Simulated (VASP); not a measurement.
## ErH under changes of volume

One of the cells (14.742 Å³/atom); the others are scaled copies at fixed shape and fractional positions:

```xyz
2
Lattice="0.0000 2.4520 2.4520 2.4520 0.0000 2.4520 2.4520 2.4520 0.0000" Properties=species:S:1:pos:R:3 pbc="T T T"
Er    0.0000    0.0000    0.0000
H     2.4520    2.4520    2.4520
```

The cell comes from a database or a generator and needn't be the stable form of this composition.

| Item | Value |
| --- | --- |
| Program | VASP 6.6.1 |
| Functional | PBE |
| Potentials or basis | VASP PAW PBE potentials, release 64 (Er, H) |
| Cutoff | 520 eV |
| k mesh | 9 × 9 × 9 |
| Occupations | fermi-dirac, width 0.05 eV |
| Spin | collinear spin, ferromagnetic start |
| Starting moments | [3.0, 0.0] μB |

| volume (Å³/atom) | energy over the lowest point (meV/atom) | pressure (GPa) |
| --- | --- | --- |
| 13.586 | 22.06 | 5.6 |
| 13.875 | ? | ? |
| 14.164 | 6.90 | 2.9 |
| 14.742 | 0.44 | 0.7 |
| 15.031 | 0.00 | -0.2 |
| 15.320 | 1.18 | -1.1 |

Q: What does the run at 13.875 Å³/atom give?

A: Energy over the lowest point 13.28 meV/atom; pressure 4.1 GPa.

Worked out: A Birch-Murnaghan fit of order 3 (a polynomial in V^(-2/3)) to the other rows has its minimum at 14.96 Å³/atom with B0 = V·E''(V) = 48 GPa and B' = 3.9. It gives 13.28 meV/atom at 13.875 Å³/atom, against the run's 13.28, and -dE/dV = 4.2 GPa, against 4.1.

Energies are extrapolated to zero smearing.

Caveats: the magnetic or orbital state may not be the lowest; without U or exact exchange the f levels are misplaced, which can close gaps and shift moments and volumes.

Time and hardware: 6 timed runs behind this (PBE equation of state; inputs of 2 atoms) needed 2.3 to 3.6 min of wall time each (median 3.1 min), on one MPI rank of AMD EPYC 7R13 (Zen 3). Launch command: `mpirun -np 1 vasp_std > vasp.out`. The hosts were shared, so the times are rough.
